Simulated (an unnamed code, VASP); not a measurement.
**CdIn2O4 in two plane-wave programs**

One calculation is typed for both programs; each brings its own data sets. How far apart do they land? Of the first pair: The cell is taken from a series of runs on this material, whose earlier steps may have relaxed, scaled, displaced or heated it; both programs get it as it stands.

Program: the unnamed code. Level of theory: plane waves, with VASP 6.6.1 beside it; PBE and r2SCAN. Results are calculated unless marked as measured.

### 1. The structure

The structure is cubic, space group Fd-3m (No. 227). The conventional cell has a = 9.315 Å, b = 9.315 Å, c = 9.315 Å, α = 90.00°, β = 90.00°, γ = 90.00°. Cd has 4 O at 2.18 Å nearest. Nearest to In lie 6 O at 2.24 Å. Nearest to O lie 1 Cd at 2.18 Å and 3 In at 2.24 Å. Farther neighbours and most contacts between anions are not listed.

### 2. VASP: single point, PBE

A single point takes one fixed geometry, so differences don't come from the geometry; what else differs is listed under the comparison.

Lines of VASP's logs that name or quote its potential files are left out.

INCAR

```
SYSTEM = CdIn2O4
PREC = Accurate
ENCUT = 520
EDIFF = 1E-06
NELM = 120
ISMEAR = -1
SIGMA = 0.02
LREAL = .FALSE.
ALGO = Normal
GGA = PE
NBANDS = 76
LORBIT = 11
LWAVE = .FALSE.
LCHARG = .FALSE.
ISIF = 2
LASPH = .TRUE.
GGA_COMPAT = .FALSE.
EFERMI = MIDGAP
KPAR = 4
```

POSCAR

```
CdIn2O4
1.0
    0.0000000000      4.6575747752      4.6575747752
    4.6575747752      0.0000000000      4.6575747752
    4.6575747752      4.6575747752      0.0000000000
Cd In O
2 4 8
Direct
    0.0000000000      0.0000000000      0.0000000000
    0.2500000000      0.2500000000      0.2500000000
    0.6250000000      0.6250000000      0.6250000000
    0.1250000000      0.6250000000      0.6250000000
    0.6250000000      0.6250000000      0.1250000000
    0.6250000000      0.1250000000      0.6250000000
    0.8650000000      0.8650000000      0.8650000000
    0.8450000000      0.3850000000      0.3850000000
    0.8650000000      0.8650000000      0.4050000000
    0.3850000000      0.8450000000      0.3850000000
    0.4050000000      0.8650000000      0.8650000000
    0.3850000000      0.3850000000      0.3850000000
    0.8650000000      0.4050000000      0.8650000000
    0.3850000000      0.3850000000      0.8450000000
```

KPOINTS

```
Automatic mesh
0
Gamma
4 4 4
0 0 0
```

PAW data sets: Cd, In_d and O (PBE family, release 64).

The run is started by

```sh
$ mpirun -np 4 vasp_std
```

Numbers of over 12 decimals in the logs are rounded to 6 here.

What it wrote:

```text
[banner, memory and clock lines left out]
running    4 mpi-ranks, on    1 nodes
 distrk:  each k-point on    1 cores,    4 groups
 distr:  one band on    1 cores,    1 groups

 POSCAR found type information on POSCAR CdInO
 POSCAR found :  3 types and      14 ions
 LDA part: xc-table for (Slater+PW92), standard interpolation
 POSCAR, INCAR and KPOINTS ok, starting setup
 FFT: planning ... GRIDC
 FFT: planning ... GRID_SOFT
 FFT: planning ... GRID
 WAVECAR not read
 entering main loop
       N       E                     dE             d eps       ncg     rms          rms(c)
DAV:   1     0.181011829535E+04    0.18101E+04   -0.57794E+04  1240   0.213E+03
DAV:   2     0.294686269034E+03   -0.15154E+04   -0.14430E+04  1272   0.626E+02
DAV:   3    -0.513718952976E+02   -0.34606E+03   -0.33297E+03  1336   0.266E+02
DAV:   4    -0.843552044280E+02   -0.32983E+02   -0.32481E+02  1616   0.872E+01
DAV:   5    -0.851859613995E+02   -0.83076E+00   -0.82670E+00  1496   0.150E+01    0.267E+01
DAV:   6    -0.714623175763E+02    0.13724E+02   -0.54721E+01  2120   0.609E+01    0.200E+01
DAV:   7    -0.716277835379E+02   -0.16547E+00   -0.63901E+00  1424   0.139E+01    0.777E+00
DAV:   8    -0.715243857912E+02    0.10340E+00   -0.70023E-01  1904   0.446E+00    0.479E+00
DAV:   9    -0.715007817303E+02    0.23604E-01   -0.19484E-01  1800   0.350E+00    0.648E-01
DAV:  10    -0.714942028339E+02    0.65789E-02   -0.50788E-02  1632   0.180E+00    0.393E-01
DAV:  11    -0.714948857748E+02   -0.68294E-03   -0.34103E-03  1456   0.332E-01    0.226E-01
DAV:  12    -0.714954976456E+02   -0.61187E-03   -0.81840E-04  1520   0.174E-01    0.442E-02
DAV:  13    -0.714954894782E+02    0.81674E-05   -0.81072E-05  1872   0.523E-02    0.241E-02
DAV:  14    -0.714954920634E+02   -0.25852E-05   -0.47190E-05  1456   0.309E-02    0.145E-02
DAV:  15    -0.714954911348E+02    0.92852E-06   -0.71604E-06  1296   0.190E-02
   1 F= -.71495491E+02 E0= -.71495491E+02  d E =-.552666E-10
```

Hardware: 4 MPI ranks of Intel Xeon Platinum 8488C (Sapphire Rapids), shared host.

OUTCAR, selected parts (step 2):

```text
ion  position               nearest neighbor table
   1  0.000  0.000  0.000-   7 2.18   9 2.18  11 2.18  13 2.18   3 3.86   4 3.86   5 3.86   6 3.86
                             6 3.86   5 3.86   6 3.86   3 3.86   4 3.86   5 3.86   3 3.86   4 3.86
   2  0.250  0.250  0.250-  12 2.18  10 2.18   8 2.18  14 2.18   5 3.86   6 3.86   4 3.86   3 3.86
                             4 3.86   6 3.86   3 3.86   4 3.86   5 3.86   3 3.86   5 3.86   6 3.86
   3  0.625  0.625  0.625-   9 2.24  14 2.24  10 2.24  11 2.24  13 2.24   8 2.24   4 3.29   5 3.29
                             6 3.29   5 3.29   6 3.29   4 3.29   1 3.86   2 3.86   1 3.86   2 3.86
   4  0.125  0.625  0.625-  10 2.24  13 2.24   9 2.24  14 2.24   7 2.24  12 2.24   3 3.29   5 3.29
                             6 3.29   3 3.29   5 3.29   6 3.29   1 3.86   2 3.86   2 3.86   1 3.86
   5  0.625  0.625  0.125-   8 2.24  10 2.24  11 2.24  13 2.24  12 2.24   7 2.24   3 3.29   3 3.29
                             4 3.29   6 3.29   6 3.29   4 3.29   1 3.86   2 3.86   1 3.86   2 3.86
   6  0.625  0.125  0.625-   8 2.24  11 2.24   9 2.24  14 2.24  12 2.24   7 2.24   3 3.29   5 3.29
                             3 3.29   4 3.29   5 3.29   4 3.29   1 3.86   2 3.86   1 3.86   2 3.86
   7  0.865  0.865  0.865-   1 2.18   4 2.24   5 2.24   6 2.24
   8  0.845  0.385  0.385-   2 2.18   6 2.24   5 2.24   3 2.24
   9  0.865  0.865  0.405-   1 2.18   4 2.24   6 2.24   3 2.24
  10  0.385  0.845  0.385-   2 2.18   4 2.24   5 2.24   3 2.24
  11  0.405  0.865  0.865-   1 2.18   6 2.24   5 2.24   3 2.24
  12  0.385  0.385  0.385-   2 2.18   4 2.24   5 2.24   6 2.24
  13  0.865  0.405  0.865-   1 2.18   4 2.24   5 2.24   3 2.24
  14  0.385  0.385  0.845-   2 2.18   4 2.24   6 2.24   3 2.24

  LATTYP: Found a face centered cubic cell.
 ALAT       =     9.3151495504

 Subroutine GETGRP returns: Found 48 space group operations
 (whereof 24 operations were pure point group operations)

The static configuration has the point symmetry T_d .
 The point group associated with its full space group is O_h .

 Found      8 irreducible k-points:

   k-points           NKPTS =      8   k-points in BZ     NKDIM =      8   number of bands    NBANDS=     76

   dimension x,y,z NGX =    50 NGY =   50 NGZ =   50
   dimension x,y,z NGXF=   100 NGYF=  100 NGZF=  100

   ENCUT  =  520.0 eV  38.22 Ry    6.18 a.u.  12.25 12.25 12.25*2*pi/ulx,y,z

   NELECT =     124.0000    total number of electrons

 k-points in reciprocal lattice and weights: Automatic mesh
   0.00000000  0.00000000  0.00000000       0.016
   0.25000000  0.00000000  0.00000000       0.125
   0.50000000  0.00000000  0.00000000       0.062
   0.25000000  0.25000000  0.00000000       0.094
   0.50000000  0.25000000  0.00000000       0.375
  -0.25000000  0.25000000  0.00000000       0.188
   0.50000000  0.50000000  0.00000000       0.047
  -0.25000000  0.50000000  0.25000000       0.094

 average (electrostatic) potential at core
       1 -35.7478       2 -35.7478       3 -95.6332       4 -95.6332       5 -95.6332
       6 -95.6332       7 -70.2562       8 -70.2562       9 -70.2562      10 -70.2562
      11 -70.2562      12 -70.2562      13 -70.2562      14 -70.2562

 E-fermi :   3.6241

 k-point     1 :       0.0000    0.0000    0.0000
  band No.  band energies     occupation
    ...
     58       2.9985      2.00000
     59       2.9985      2.00000
     60       2.9985      2.00000
     61       3.0897      2.00000
     62       3.0897      2.00000
     63       4.0229      0.00000
     64       8.0919      0.00000
     65       8.3850      0.00000
     66       8.3850      0.00000
     67       8.3850      0.00000
    ...

 k-point     2 :       0.2500    0.0000    0.0000
  band No.  band energies     occupation
    ...
     58       2.8937      2.00000
     59       2.9358      2.00000
     60       2.9358      2.00000
     61       3.1140      2.00000
     62       3.1140      2.00000
     63       5.2078      0.00000
     64       8.0995      0.00000
     65       8.7024      0.00000
     66       8.7126      0.00000
     67       8.7126      0.00000
    ...

 k-point     3 :       0.5000    0.0000    0.0000
  band No.  band energies     occupation
    ...
     58       2.7721      2.00000
     59       2.8774      2.00000
     60       2.8774      2.00000
     61       3.1532      2.00000
     62       3.1532      2.00000
     63       6.6690      0.00000
     64       6.9775      0.00000
     65       9.0802      0.00000
     66       9.0802      0.00000
     67       9.1862      0.00000
    ...

  Total       -0.3782002     -0.3782002     -0.3782002      0.0000000      0.0000000      0.0000000
  in kB       -2.9986293     -2.9986293     -2.9986293      0.0000000      0.0000000      0.0000000
  external PRESSURE =      -2.9986293 kB  Pullay stress =       0.0000000 kB

  energy-cutoff  :      520.00
  volume of cell :      202.07
      direct lattice vectors                 reciprocal lattice vectors
     0.000000000  4.657574775  4.657574775    -0.107352007  0.107352007  0.107352007
     4.657574775  0.000000000  4.657574775     0.107352007 -0.107352007  0.107352007
     4.657574775  4.657574775  0.000000000     0.107352007  0.107352007 -0.107352007

 POSITION                                       TOTAL-FORCE (eV/Angst)
 -----------------------------------------------------------------------------------
      0.00000      0.00000      0.00000        -0.000000     -0.000000     -0.000000
      2.32879      2.32879      2.32879        -0.000000     -0.000000     -0.000000
      5.82197      5.82197      5.82197        -0.000000     -0.000000     -0.000000
      5.82197      3.49318      3.49318        -0.000000     -0.000000     -0.000000
      3.49318      3.49318      5.82197        -0.000000     -0.000000     -0.000000
      3.49318      5.82197      3.49318        -0.000000     -0.000000     -0.000000
      8.05760      8.05760      8.05760        -0.559529     -0.559529     -0.559529
      3.58633      5.72882      5.72882         0.559529     -0.559529     -0.559529
      5.91512      5.91512      8.05760         0.559529      0.559529     -0.559529
      5.72882      3.58633      5.72882        -0.559529      0.559529     -0.559529
      8.05760      5.91512      5.91512        -0.559529      0.559529      0.559529
      3.58633      3.58633      3.58633         0.559529      0.559529      0.559529
      5.91512      8.05760      5.91512         0.559529     -0.559529      0.559529
      5.72882      5.72882      3.58633        -0.559529     -0.559529      0.559529
 -----------------------------------------------------------------------------------
    total drift:                               -0.000000     -0.000000     -0.000000

  FREE ENERGIE OF THE ION-ELECTRON SYSTEM (eV)
  ---------------------------------------------------
  free  energy   TOTEN  =       -71.4954911348 eV

  energy  without entropy=      -71.4954911348  energy(sigma->0) =      -71.49549113

 total charge
# of ion       s       p       d       tot
------------------------------------------
    1        0.341   0.292   9.638  10.270
    2        0.341   0.292   9.638  10.270
    3        0.648   0.595  10.035  11.278
    4        0.648   0.595  10.035  11.278
    5        0.648   0.595  10.035  11.278
    6        0.648   0.595  10.035  11.278
    7        1.564   3.400   0.000   4.964
    8        1.564   3.400   0.000   4.964
    9        1.564   3.400   0.000   4.964
   10        1.564   3.400   0.000   4.964
   11        1.564   3.400   0.000   4.964
   12        1.564   3.400   0.000   4.964
   13        1.564   3.400   0.000   4.964
   14        1.564   3.400   0.000   4.964
--------------------------------------------------
tot         15.787  30.164  59.415 105.366

[... 3 further parts left out ...]
```

The run ends at a pressure of -0.30 GPa, with forces up to 0.97 eV/Å.

### 3. The unnamed code: single point, PBE

Unnamed-code runs on PAW files that the input asks for by source.

The same cell, functional, mesh and smearing now go to the unnamed code, which takes its cutoff from its data sets.

input.yaml

```yaml
crystal:
  lattice:
    - [0.0, 4.6575747752, 4.6575747752]
    - [4.6575747752, 0.0, 4.6575747752]
    - [4.6575747752, 4.6575747752, 0.0]
  atoms:
    - { symbol: Cd, position: [0.0, 0.0, 0.0] }
    - { symbol: Cd, position: [0.25, 0.25, 0.25] }
    - { symbol: In, position: [0.625, 0.625, 0.625] }
    - { symbol: In, position: [0.125, 0.625, 0.625] }
    - { symbol: In, position: [0.625, 0.625, 0.125] }
    - { symbol: In, position: [0.625, 0.125, 0.625] }
    - { symbol: O, position: [0.865, 0.865, 0.865] }
    - { symbol: O, position: [0.845, 0.385, 0.385] }
    - { symbol: O, position: [0.865, 0.865, 0.405] }
    - { symbol: O, position: [0.385, 0.845, 0.385] }
    - { symbol: O, position: [0.405, 0.865, 0.865] }
    - { symbol: O, position: [0.385, 0.385, 0.385] }
    - { symbol: O, position: [0.865, 0.405, 0.865] }
    - { symbol: O, position: [0.385, 0.385, 0.845] }
kpoints:
  mp_grid: { grid: [4, 4, 4] }
scf:
  occupations: { method: fermi_dirac, width: 0.02 }
  n_extra_bands: 11
hamiltonian:
  xc: pbe
  pseudopotentials: { kind: paw, source: dft }
output:
  forces: true
  core_levels:
    shells: { O: ["1s"], Cd: ["3d"], In: ["3d"] }
    counted_from: conduction_bottom
    add_spin: false
```

The run is started by

```sh
$ dft run input.yaml --threads 4 --pin off --max-ram 14336MiB --backend cpu --events-out ev --progress --plain --runs-dir out
```

What it wrote:

```text
scf.n_extra_bands = 11 over 86 filled bands (N_el = 172.0): the run solves 97 bands
Engine: dft, aarch64-unknown-linux-gnu
Pseudopotentials: kind: paw
Pseudopotential: Cd, paw, valence charge 20, recommended cutoff 520 eV (normal), Cd.paw
Pseudopotential: In, paw, valence charge 21, recommended cutoff 710 eV (normal), In.paw
Pseudopotential: O, paw, valence charge 6, recommended cutoff 930 eV (normal), O.paw
Functional definition: PBE
  parameter kappa = 0.804
  parameter beta = 0.066725
  exchange = pbe_x(kappa = kappa, mu = beta*pi^2/3)
  correlation = pbe_c(beta = beta)
Crystal: 14 atoms, lattice volume = 202.074 Å³
Basis set: ecut = 930 eV, 13107 PW (Γ), exchange–correlation on 150×150×150 points (8 copies of the dense FFT grid, shifted against one another)
Bands: 97, of which v1, the nominal top of the filled ones, is band 86 counted from 1 (85 counted from 0)
Symmetry: 48 space group operations
Space group: Fd-3m (ITA 227), of the structure as read, at distance tolerance 5.9e-5 Å
k-points: 8 of 64
Non-local potential: Cd, projectors of the file, l = 0: 3, l = 1: 3, l = 2: 2, l = 3: 2
Non-local potential: In, projectors of the file, l = 0: 3, l = 1: 3, l = 2: 2, l = 3: 2
Non-local potential: O, projectors of the file, l = 0: 2, l = 1: 2, l = 2: 1
PAW form: soft (Blöchl's): semilocal exchange-correlation on the pseudo side does not see the compensation charge
PAW one-centre angular grid: Cd, 590 points (default); XC on 64 Gauss nodes
PAW one-centre angular grid: In, 590 points (default); XC on 64 Gauss nodes
PAW one-centre angular grid: O, 110 points (default); XC on 64 Gauss nodes
Initial density: superposition of atomic densities (chi_scale 0.1, normalization cell, long waves kept (reshape's long-wave potential 0.05 eV rms))
Initial wavefunctions: pseudopotential atomic-orbital guess
Functional: x = pbe(κ = 0.804, μ = 0.219515), c = pbe(β = 0.066725)
SCF iter   1: F=—  HF=-56923.258937 eV  |F-HF|=—  |Δ(HF+E_count)|=         —  Δρ=8.36e-2  dr2=9.73e0  ethr=3.10e-3  ⟨swp⟩=6.0  Hψ=2414  notcnv=0  defer=8
preconditioner: auto → Resta (q_TF=auto, 2.656 Å⁻¹)  ε∞=4.8  [insulator: Δε(μ)=0.696 eV  Ē_g=14.888 eV  σ=0.020 eV  W_gap=1.00  n_scr=58 (ndim 8)  ℏωp=29.1 eV  f_vac=0.031  D(μ)=0.00/eV (n_scr^D=0)  ε∞_Penn≈4.8]
SCF iter   2: F=—  HF=-56920.541728 eV  |F-HF|=—  |Δ(HF+E_count)|=    2.72e0  Δρ=3.00e-2  dr2=1.43e0  ethr=3.10e-3  ⟨swp⟩=2.0  Hψ=1522  notcnv=0  defer=30
SCF iter   3: F=—  HF=-56920.318352 eV  |F-HF|=—  |Δ(HF+E_count)|=   2.23e-1  Δρ=1.51e-2  dr2=2.41e-1  ethr=8.30e-4  ⟨swp⟩=2.1  Hψ=1402  notcnv=0  defer=30
SCF iter   4: F=—  HF=-56920.364694 eV  |F-HF|=—  |Δ(HF+E_count)|=   4.63e-2  Δρ=6.59e-3  dr2=9.17e-2  ethr=1.40e-4  ⟨swp⟩=2.0  Hψ=1348  notcnv=0  defer=30
SCF iter   5: F=—  HF=-56920.356584 eV  |F-HF|=—  |Δ(HF+E_count)|=   8.11e-3  Δρ=1.75e-3  dr2=4.07e-3  ethr=5.33e-5  ⟨swp⟩=2.0  Hψ=1464  notcnv=0  defer=30
SCF iter   6: F=—  HF=-56920.361093 eV  |F-HF|=—  |Δ(HF+E_count)|=   4.51e-3  Δρ=6.55e-4  dr2=6.79e-4  ethr=2.37e-6  ⟨swp⟩=2.0  Hψ=1076  notcnv=0  defer=30
SCF iter   7: F=—  HF=-56920.361698 eV  |F-HF|=—  |Δ(HF+E_count)|=   6.05e-4  Δρ=1.89e-4  dr2=4.46e-5  ethr=3.95e-7  ⟨swp⟩=2.0  Hψ=1335  notcnv=0  defer=30
SCF iter   8: F=—  HF=-56920.362566 eV  |F-HF|=—  |Δ(HF+E_count)|=   8.68e-4  Δρ=4.54e-5  dr2=2.95e-6  ethr=2.59e-8  ⟨swp⟩=2.0  Hψ=1373  notcnv=0  defer=30
SCF iter   9: F=—  HF=-56920.362568 eV  |F-HF|=—  |Δ(HF+E_count)|=   1.71e-6  Δρ=8.30e-6  dr2=1.06e-7  ethr=1.71e-9  ⟨swp⟩=2.1  Hψ=1188  notcnv=0  defer=30
SCF iter  10: F=-56920.362568 eV  HF=-56920.362568 eV  |F-HF|=8.72e-9  |Δ(HF+E_count)|=   1.18e-7  Δρ=1.95e-6  dr2=6.78e-9  ethr=5.81e-11  ⟨swp⟩=9.6  Hψ=2939  notcnv=0
SCF 1 converged in 10 iterations: F = -56920.362568 eV  dr2 = 6.78e-9
  greatest PAW one-centre occupation: 0.999 electrons in one spin orbital (limit 2), on the Cd atom at site 1 (counted from 0), in its partial waves of l = 0
── core hole 1/3: 3d of Cd 0 ──
── 3d of Cd 0: 404.003 eV over the cell without the hole, in 10 iterations ──
── core hole 2/3: 3d of In 2 ──
── 3d of In 2: 443.586 eV over the cell without the hole, in 10 iterations ──
── core hole 3/3: 1s of O 6 ──
── 1s of O 6: 529.000 eV over the cell without the hole, in 10 iterations ──
SCF converged after 10 iterations
Free energy (F): -56920.362568 eV
Harris-Foulkes:  -56920.362568 eV  (|F-HF|=8.72e-9)
Internal energy: -56920.362568 eV  (E = F + TS)
E sigma→0 (E₀):  -56920.362568 eV
Fermi energy:    9.449532 eV
--- Per-component energies (eV) ---
  E_band       = -3148.191168
  E_kinetic    = 6988.035128
  E_local      = -36525.373471  (includes V_loc(G=0)·N_el)
  E_nonlocal   = 9928.563621
  E_hartree    = 12038.295054
  E_xc         = -2093.086120
  E_vxc        = -2709.826105  (∫ρ·V_xc dr)
  E_paw        = -26800.178365  (= ΣΔE_a)
  E_vpaw       = -4906.175371  (= ΣTr[D̂ρ^β])
  E_aug_tail   = 0.000156  (compensation charges beyond the density's cutoff)
  E_ewald      = -20456.618570
  E_smearing   = -0.000000  (= −TS)
  E_closure    = 0.000000  (closes the sum)
  Σ components = -56920.362568   (vs F -56920.362568, Δ=0.00e0)
--- Forces (eV/Å), atoms counted from 1 ---
  atom   1  Cd     0.00000000    -0.00000000    -0.00000000
  atom   2  Cd     0.00000000    -0.00000000    -0.00000000
  atom   3  In     0.00000000    -0.00000000    -0.00000000
  atom   4  In     0.00000000    -0.00000000    -0.00000000
  atom   5  In     0.00000000    -0.00000000    -0.00000000
  atom   6  In     0.00000000    -0.00000000    -0.00000000
  atom   7  O     -0.53094245    -0.53094245    -0.53094245
  atom   8  O      0.53094245    -0.53094245    -0.53094245
  atom   9  O      0.53094245     0.53094245    -0.53094245
  atom  10  O     -0.53094245     0.53094245    -0.53094245
  atom  11  O     -0.53094245     0.53094245     0.53094245
  atom  12  O      0.53094245     0.53094245     0.53094245
  atom  13  O      0.53094245    -0.53094245     0.53094245
  atom  14  O     -0.53094245    -0.53094245     0.53094245
  max |Σ_I F_I| component: 1.11e-16 eV/Å
--- Band table (eV; the first three rows and the last of 8) ---
  k-point 0: bands = [... 82 lower, 8.8179, 8.8179, 8.9132, 8.9132, 9.8572, 13.9320, 14.2204, 14.2204, ... 7 higher]
  k-point 1: bands = [... 82 lower, 8.7585, 8.7585, 8.9359, 8.9359, 11.0371, 13.9319, 14.5327, 14.5453, ... 7 higher]
  k-point 2: bands = [... 82 lower, 8.7000, 8.7000, 8.9748, 8.9748, 12.5027, 12.7988, 14.9092, 14.9092, ... 7 higher]
  k-point 7: bands = [... 82 lower, 8.4083, 8.4083, 8.8426, 8.8426, 13.6352, 13.6352, 13.9275, 13.9275, ... 7 higher]
--- Core levels from the conduction bottom, as differences alone (as output.core_levels.counted_from types it; a hole's nearest image at 6.6 Å) ---
  the holes have no spin, as output.core_levels.add_spin types it
  atom         alike  shell      binding/eV   shift/eV difference/eV images/eV   SCF
  Cd 0             2     3d               –     +0.000       404.003         –    10
  In 2             4     3d               –     +0.000       443.586         –    10
  O 6              8     1s               –     +0.000       529.000         –    10
  the dataset of Cd with a 3d hole: scattering error 0.001 eV; free atom: Dirac core, large and small components
  the two lines of Cd's 3d: 3d3/2 +4.046 eV and 3d5/2 -2.697 eV off its levels, 2 : 3 in strength
  the dataset of In with a 3d hole: scattering error 0.007 eV; free atom: Dirac core, large and small components
  the two lines of In's 3d: 3d3/2 +4.523 eV and 3d5/2 -3.015 eV off its levels, 2 : 3 in strength
  the dataset of O with a 1s hole: scattering error 0.000 eV (0.000 eV in the local channel); free atom: scalar-relativistic, large components
```

It took 79 s on 4 threads of Arm Neoverse V1, shared host; peak memory 2.2 GiB.

[end of part 1 of 2]

[Lines on the potential files, build, host, timing and source positions are cut from VASP's logs without a mark.]

[Logs are printed without paths, hosts, clocks, repeated set-up lines and the standing remarks that a program may print on its own settings, such as how far it seeks lower states.]

[Hosts, paths, dates, database ids (printed as entryN), source tags and the programs' standing remarks are cut or masked in the printed files.]

[VASP runs that did not converge can be left out without a line of their own.]
